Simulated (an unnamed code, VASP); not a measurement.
## BP in two plane-wave programs

One calculation is typed for both programs; each brings its own data sets. How far apart do they land? The structure shown comes from an earlier run, which isn't shown and may have moved the atoms alone.

Main program and level: unnamed code; plane waves, with VASP 6.6.1 beside it; LDA.

### 1. Set-up

It takes space group F-43m (No. 216, cubic). Conventional cell: a = 4.477 Å, b = 4.477 Å, c = 4.477 Å, α = 90.00°, β = 90.00°, γ = 90.00°. B has 4 P at 1.94 Å nearest. P has 4 B at 1.94 Å nearest. Farther neighbours are not listed.

### 2. The unnamed code: elastic constants, LDA

Unnamed-code runs on norm-conserving files, of PseudoDojo where its log says so.

Elastic constants are differences of stresses under small strains, so they test the stress and the mesh.

The input, input.yaml:

```yaml
crystal:
  lattice:
    - [-2.2384252876, 0.0, 2.2384252876]
    - [0.0, 2.2384252876, 2.2384252876]
    - [-2.2384252876, 2.2384252876, 0.0]
  atoms:
    - { symbol: B, position: [0.0, 0.0, 0.0] }
    - { symbol: P, position: [0.25, 0.25, 0.25] }
kpoints:
  mp_grid: { grid: [12, 12, 12] }
hamiltonian:
  xc: lda
  pseudopotentials: { kind: nc, accuracy: standard }
scf:
  occupations: { method: fixed }
output:
  forces: true
  stress: true
  eigenvalues: true
elastic:
  mode: relaxed_ion
```

Run with:

```bash
dft run input.yaml --threads 4 --pin off --max-ram 8192MiB --backend cpu --events-out ev --progress --plain --runs-dir out
```

What it wrote:

```text
Engine: dft, x86_64-unknown-linux-gnu
Pseudopotentials: kind: nc
Pseudopotential: B, nc, valence charge 3, recommended cutoff 1034.032677 eV (normal), B.nc.paw (PseudoDojo's, or run here from an input of PseudoDojo's; its table is named by hamiltonian.pseudopotentials.accuracy)
Pseudopotential: P, nc, valence charge 5, recommended cutoff 653.07327 eV (normal), P.nc.paw (PseudoDojo's, or run here from an input of PseudoDojo's; its table is named by hamiltonian.pseudopotentials.accuracy)
Functional definition: SPW92
  exchange = slater_x
  correlation = pw_c
Crystal: 2 atoms, lattice volume = 22.431 Å³
Basis set: ecut = 1034.032677 eV, 1687 PW (Γ)
Bands: 8, of which v1, the nominal top of the filled ones, is band 4 counted from 1 (3 counted from 0)
Symmetry: 24 space group operations
Space group: F-43m (ITA 216), of the structure as read, at distance tolerance 2.8e-5 Å
k-points: 72 of 1728 (time reversal used)
Non-local potential: B, projectors of the file, l = 0: 2, l = 1: 2
Non-local potential: P, projectors of the file, l = 0: 2, l = 1: 2, l = 2: 2
Initial density: superposition of atomic densities (chi_scale 0.1, normalization cell, long waves kept (reshape's long-wave potential 0.00 eV rms))
Initial wavefunctions: pseudopotential atomic-orbital guess
Functional: x = slater, c = lda
SCF iter   1: F=—  HF=-271.551692 eV  |F-HF|=—  |Δ(HF+E_count)|=         —  Δρ=1.02e-1  dr2=2.59e0  ethr=3.10e-3  ⟨swp⟩=4.2  Hψ=4185  notcnv=0  defer=119
preconditioner: auto → none  [insulator: Δε(μ)=2.050 eV  Ē_g=13.216 eV  n_scr=0 (ndim 8)  ℏωp=22.2 eV  f_vac=0.000  ε∞_Penn≈3.8]
SCF iter   2: F=—  HF=-270.695400 eV  |F-HF|=—  |Δ(HF+E_count)|=   8.56e-1  Δρ=3.10e-2  dr2=1.61e-1  ethr=3.10e-3  ⟨swp⟩=3.1  Hψ=1735  notcnv=0  defer=123
SCF iter   3: F=—  HF=-270.649007 eV  |F-HF|=—  |Δ(HF+E_count)|=   4.64e-2  Δρ=1.19e-2  dr2=1.90e-2  ethr=2.01e-3  ⟨swp⟩=3.0  Hψ=1013  notcnv=0  defer=133
SCF iter   4: F=—  HF=-270.644251 eV  |F-HF|=—  |Δ(HF+E_count)|=   4.76e-3  Δρ=1.55e-3  dr2=2.36e-4  ethr=2.37e-4  ⟨swp⟩=3.1  Hψ=960  notcnv=0  defer=136
SCF iter   5: F=—  HF=-270.644229 eV  |F-HF|=—  |Δ(HF+E_count)|=   2.16e-5  Δρ=7.60e-5  dr2=7.54e-7  ethr=2.95e-6  ⟨swp⟩=1.7  Hψ=671  notcnv=0  defer=136
SCF iter   6: F=—  HF=-270.644229 eV  |F-HF|=—  |Δ(HF+E_count)|=   2.14e-7  Δρ=1.00e-5  dr2=1.02e-8  ethr=9.42e-9  ⟨swp⟩=2.6  Hψ=841  notcnv=0  defer=65
SCF iter   7: F=—  HF=-270.644229 eV  |F-HF|=—  |Δ(HF+E_count)|=   1.00e-9  Δρ=9.67e-7  dr2=2.68e-10  ethr=1.27e-10  ⟨swp⟩=2.5  Hψ=868  notcnv=0  defer=65
SCF iter   8: F=—  HF=-270.644229 eV  |F-HF|=—  |Δ(HF+E_count)|=  1.13e-10  Δρ=1.11e-7  dr2=2.94e-12  ethr=3.35e-12  ⟨swp⟩=2.2  Hψ=866  notcnv=0  defer=65
SCF iter   9: F=-270.644229 eV  HF=-270.644229 eV  |F-HF|=0.00e0  |Δ(HF+E_count)|=  1.08e-12  Δρ=1.29e-8  dr2=3.67e-14  ethr=1.00e-12  ⟨swp⟩=7.4  Hψ=3942  notcnv=0
SCF 1 converged in 9 iterations: F = -270.644229 eV  dr2 = 3.67e-14
Crystal: 2 atoms, lattice volume = 22.342 Å³
Symmetry: 8 space group operations
k-points: 163 of 1728 (time reversal used)
Initial density: handed on by an earlier stage of this run
Initial wavefunctions: those handed on with the density
iter 1 solved again at ethr=2.39e-6 eV; its pass at ethr=3.10e-3 eV (dr2=1.91e-4 eV) is discarded
SCF iter   1: F=—  HF=-270.643200 eV  |F-HF|=—  |Δ(HF+E_count)|=         —  Δρ=8.33e-4  dr2=1.93e-4  ethr=2.39e-6  ⟨swp⟩=3.0  Hψ=10014  notcnv=0  defer=323
preconditioner: auto → none  [insulator: Δε(μ)=1.089 eV  Ē_g=13.051 eV  n_scr=0 (ndim 8)  ℏωp=22.2 eV  f_vac=0.000  ε∞_Penn≈3.9]
SCF iter   2: F=—  HF=-270.643136 eV  |F-HF|=—  |Δ(HF+E_count)|=   6.36e-5  Δρ=2.05e-4  dr2=8.89e-6  ethr=2.39e-6  ⟨swp⟩=2.2  Hψ=1928  notcnv=0  defer=259
SCF iter   3: F=—  HF=-270.643133 eV  |F-HF|=—  |Δ(HF+E_count)|=   2.65e-6  Δρ=7.76e-5  dr2=1.00e-6  ethr=1.11e-7  ⟨swp⟩=2.1  Hψ=1955  notcnv=0  defer=37
SCF iter   4: F=—  HF=-270.643133 eV  |F-HF|=—  |Δ(HF+E_count)|=   1.29e-7  Δρ=1.35e-5  dr2=1.61e-8  ethr=1.25e-8  ⟨swp⟩=2.0  Hψ=1956  notcnv=0
SCF iter   5: F=—  HF=-270.643134 eV  |F-HF|=—  |Δ(HF+E_count)|=   5.06e-9  Δρ=4.47e-7  dr2=4.21e-11  ethr=2.02e-10  ⟨swp⟩=1.0  Hψ=1304  notcnv=0
SCF iter   6: F=—  HF=-270.643134 eV  |F-HF|=—  |Δ(HF+E_count)|=  1.17e-11  Δρ=8.53e-8  dr2=8.84e-13  ethr=5.27e-13 (applied; sched 1.00e-12)  ⟨swp⟩=2.1  Hψ=1968  notcnv=0
SCF iter   7: F=-270.643134 eV  HF=-270.643134 eV  |F-HF|=1.14e-13  |Δ(HF+E_count)|=  2.84e-13  Δρ=9.17e-9  dr2=2.13e-14  ethr=1.00e-12  ⟨swp⟩=5.1  Hψ=4401  notcnv=0
SCF 2 converged in 7 iterations: F = -270.643134 eV  dr2 = 2.13e-14
Crystal: 2 atoms, lattice volume = 22.521 Å³
iter 1 solved again at ethr=8.18e-11 eV; its pass at ethr=3.10e-3 eV (dr2=6.54e-9 eV) is discarded
SCF iter   1: F=—  HF=-270.644510 eV  |F-HF|=—  |Δ(HF+E_count)|=         —  Δρ=6.19e-6  dr2=8.34e-9  ethr=8.18e-11  ⟨swp⟩=3.0  Hψ=10052  notcnv=0  defer=175
[...]
iter 1 solved again at ethr=1.23e-8 eV; its pass at ethr=3.10e-3 eV (dr2=9.83e-7 eV) is discarded
SCF iter   1: F=—  HF=-270.644175 eV  |F-HF|=—  |Δ(HF+E_count)|=         —  Δρ=8.53e-5  dr2=1.12e-6  ethr=1.23e-8  ⟨swp⟩=2.7  Hψ=16740  notcnv=0  defer=8
SCF iter   2: F=—  HF=-270.644174 eV  |F-HF|=—  |Δ(HF+E_count)|=   3.86e-7  Δρ=3.25e-5  dr2=1.19e-7  ethr=1.23e-8  ⟨swp⟩=2.0  Hψ=3099  notcnv=0  defer=8
SCF iter   3: F=—  HF=-270.644174 eV  |F-HF|=—  |Δ(HF+E_count)|=   3.06e-8  Δρ=5.18e-6  dr2=2.29e-9  ethr=1.49e-9  ⟨swp⟩=2.0  Hψ=3161  notcnv=0  defer=8
SCF iter   4: F=—  HF=-270.644174 eV  |F-HF|=—  |Δ(HF+E_count)|=  1.93e-11  Δρ=1.87e-7  dr2=3.12e-12  ethr=2.86e-11  ⟨swp⟩=1.1  Hψ=2339  notcnv=0  defer=8
SCF iter   5: F=—  HF=-270.644174 eV  |F-HF|=—  |Δ(HF+E_count)|=  1.48e-12  Δρ=6.26e-8  dr2=9.66e-13  ethr=1.00e-12  ⟨swp⟩=6.0  Hψ=8575  notcnv=0
SCF iter   6: F=-270.644174 eV  HF=-270.644174 eV  |F-HF|=0.00e0  |Δ(HF+E_count)|=  3.98e-13  Δρ=1.75e-8  dr2=3.45e-14  ethr=1.00e-12  ⟨swp⟩=3.4  Hψ=9030  notcnv=0
SCF 14 converged in 6 iterations: F = -270.644174 eV  dr2 = 3.45e-14
relax step   2: F+E_penalty+E_count = -270.64417418 eV  Δ(F+E_penalty+E_count) = -7.095e-6 eV  max|allowed force component| = 1.618e-9 eV/Å  Δτ_max = 0.0004 Å  (6 SCF iters, accepted)
[...]
relax step   1: F+E_penalty+E_count = -270.64397923 eV  Δ(F+E_penalty+E_count) = +0.000e0 eV  max|allowed force component| = 3.382e-2 eV/Å  Δτ_max = 0.0000 Å  (8 SCF iters, accepted)
[...]
relax step   2: F+E_penalty+E_count = -270.64400762 eV  Δ(F+E_penalty+E_count) = -2.838e-5 eV  max|allowed force component| = 6.317e-7 eV/Å  Δτ_max = 0.0008 Å  (6 SCF iters, accepted)
iter 1 solved again at ethr=1.00e-12 eV; its pass at ethr=3.10e-3 eV (dr2=9.81e-14 eV) is discarded
SCF iter   1: F=—  HF=-270.644008 eV  |F-HF|=—  |Δ(HF+E_count)|=         —  Δρ=3.78e-8  dr2=9.38e-14  ethr=1.00e-12  ⟨swp⟩=2.0  Hψ=16488  notcnv=0
SCF iter   2: F=-270.644008 eV  HF=-270.644008 eV  |F-HF|=1.71e-13  |Δ(HF+E_count)|=    0.00e0  Δρ=1.84e-8  dr2=1.91e-14  ethr=1.00e-12  ⟨swp⟩=4.7  Hψ=7068  notcnv=0
SCF 18 converged in 2 iterations: F = -270.644008 eV  dr2 = 1.91e-14
SCF converged after 9 iterations
Free energy (F): -270.644229 eV
Harris-Foulkes:  -270.644229 eV  (|F-HF|=0.00e0)
Internal energy: -270.644229 eV  (E = F + TS)
E sigma→0 (E₀):  -270.644229 eV
Fermi energy:    9.578282 eV
--- Per-component energies (eV) ---
  E_band       = 23.675999
  E_kinetic    = 129.145369
  E_local      = -65.123462  (includes V_loc(G=0)·N_el)
  E_nonlocal   = 29.225301
  E_hartree    = 16.604131
  E_xc         = -91.104513
  E_vxc        = -102.779471  (∫ρ·V_xc dr)
  E_ewald      = -289.391054
  E_smearing   = -0.000000  (= −TS)
  E_closure    = 0.000000  (closes the sum)
  Σ components = -270.644229   (vs F -270.644229, Δ=0.00e0)
--- Forces (eV/Å), atoms counted from 1 ---
  atom   1  B      0.00000000    -0.00000000    -0.00000000
  atom   2  P     -0.00000000     0.00000000    -0.00000000
  max |Σ_I F_I| component: 4.63e-17 eV/Å
--- Stress (GPa, compression-positive) ---
        1.228243       0.000000       0.000000
       -0.000000       1.228243       0.000000
        0.000000       0.000000       1.228243
  P = ⅓ Tr σ = 1.2282 GPa (12.282 kbar)
--- Band table (eV; the first three rows and the last of 72) ---
  k-point 0: bands = ["-6.1823", "9.5783", "9.5783", "9.5783", "13.0321", "13.0321", "13.0321", "17.5452"]
  k-point 1: bands = ["-6.0530", "8.6062", "9.3585", "9.3585", "13.3355", "13.3355", "13.4002", "17.8785"]
  k-point 2: bands = ["-5.6681", "6.6949", "8.8960", "8.8960", "13.7199", "13.9554", "13.9554", "18.6758"]
  k-point 71: bands = ["-0.8271", "1.4769", "3.6620", "3.8574", "14.8228", "16.3454", "16.9919", "17.2685"]
--- Elastic constants: 2 strain directions × 4 members + reference (group order 24) ---
  dense FFT box of the reference and of every strained cell: 36×36×36
  strains applied: 11, 23; error gains: componentwise 1.00 (the most a stress slope's error grows in a printed constant), spectral 1.73 (1 for all six strains in a standard setting)
  C = ∂σ_k/∂η_j (tension-positive GPa; Voigt order 11 22 33 23 13 12):
       364.054     86.938     86.938      0.000      0.000     -0.000
        86.938    364.054     86.938      0.000      0.000      0.000
        86.938     86.938    364.054      0.000      0.000      0.000
        -0.000     -0.000     -0.000    197.927     -0.000      0.000
         0.000      0.000     -0.000     -0.000    197.927      0.000
        -0.000      0.000      0.000     -0.000      0.000    197.927
  reference stress σ⁰ (GPa):     -1.228     -1.228     -1.228     -0.000     -0.000      0.000
  C* (energy form; C + prestress term) asymmetry max|C*_kj − C*_jk| = 1.421e-14 GPa — a small one proves nothing (zero by symmetry where the batch's group is 432, −43m or m−3m); a large one is finite-difference/SCF noise where every solve meets its electron count
  moduli (Voigt/Reuss/Hill, GPa): K = 179.31/179.31/179.31   G = 174.18/168.97/171.57   E = 390.25   ν = 0.137
  mechanically stable: yes (min eigenvalue of sym C = 197.93 GPa)
  strain η (Voigt 11):  stress-route row diagonal C_11 = 364.05 GPa, energy-path curvature d²(F+E_count+ΔE)/dδ²/Ω₀ = 364.06 GPa
    cells at ±δ against ±2δ: C21 86.94 and 86.95 GPa, apart by 0.00 % of the column's largest entry
         δ    σ_11 (GPa)             F (eV)   n_scf  n_hpsi   n_pw
    -4.000e-3      -2.6906        -270.6431335       7   24918   1708   relax 0 steps, max|allowed force component| 2.78e-17 eV/Å
    -2.000e-3      -1.9579        -270.6437840       3   18584   1714   relax 0 steps, max|allowed force component| 3.17e-16 eV/Å
     2.000e-3      -0.5017        -270.6444716       3   18423   1721   relax 0 steps, max|allowed force component| 2.08e-17 eV/Å
     4.000e-3       0.2219        -270.6445096       5   22241   1721   relax 0 steps, max|allowed force component| 2.78e-17 eV/Å
  strain η (Voigt 23):  stress-route row diagonal C_44 = 197.93 GPa, energy-path curvature d²(F+E_count+ΔE)/dδ²/Ω₀ = 198.53 GPa
    cells at ±δ against ±2δ: C44 197.92 and 197.91 GPa, apart by 0.01 % of the column's largest entry
         δ    σ_23 (GPa)             F (eV)   n_scf  n_hpsi   n_pw
    -4.000e-3      -0.7917        -270.6440076       2   25926   1715   relax 3 steps, max|allowed force component| 1.52e-8 eV/Å
    -2.000e-3      -0.3958        -270.6441742       2   26077   1717   relax 2 steps, max|allowed force component| 4.45e-7 eV/Å
     2.000e-3       0.3958        -270.6441742       2   26025   1717   relax 2 steps, max|allowed force component| 1.62e-9 eV/Å
     4.000e-3       0.7917        -270.6440076       2   25937   1715   relax 2 steps, max|allowed force component| 6.32e-7 eV/Å
```

It took 49 s on 4 threads of Intel Xeon at 2.70GHz, shared host; peak memory 0.54 GiB.

(Part 1 of 2 ends here.)

[Lines on the potential files, build, host, timing and source positions are cut from VASP's logs without a mark.]

[Logs are printed without paths, hosts, clocks, repeated set-up lines and the standing remarks that a program may print on its own settings, such as how far it seeks lower states.]

[Hosts, paths, dates, database ids (printed as entryN), source tags and the programs' standing remarks are cut or masked in the printed files.]

[VASP runs that did not converge can be left out without a line of their own.]
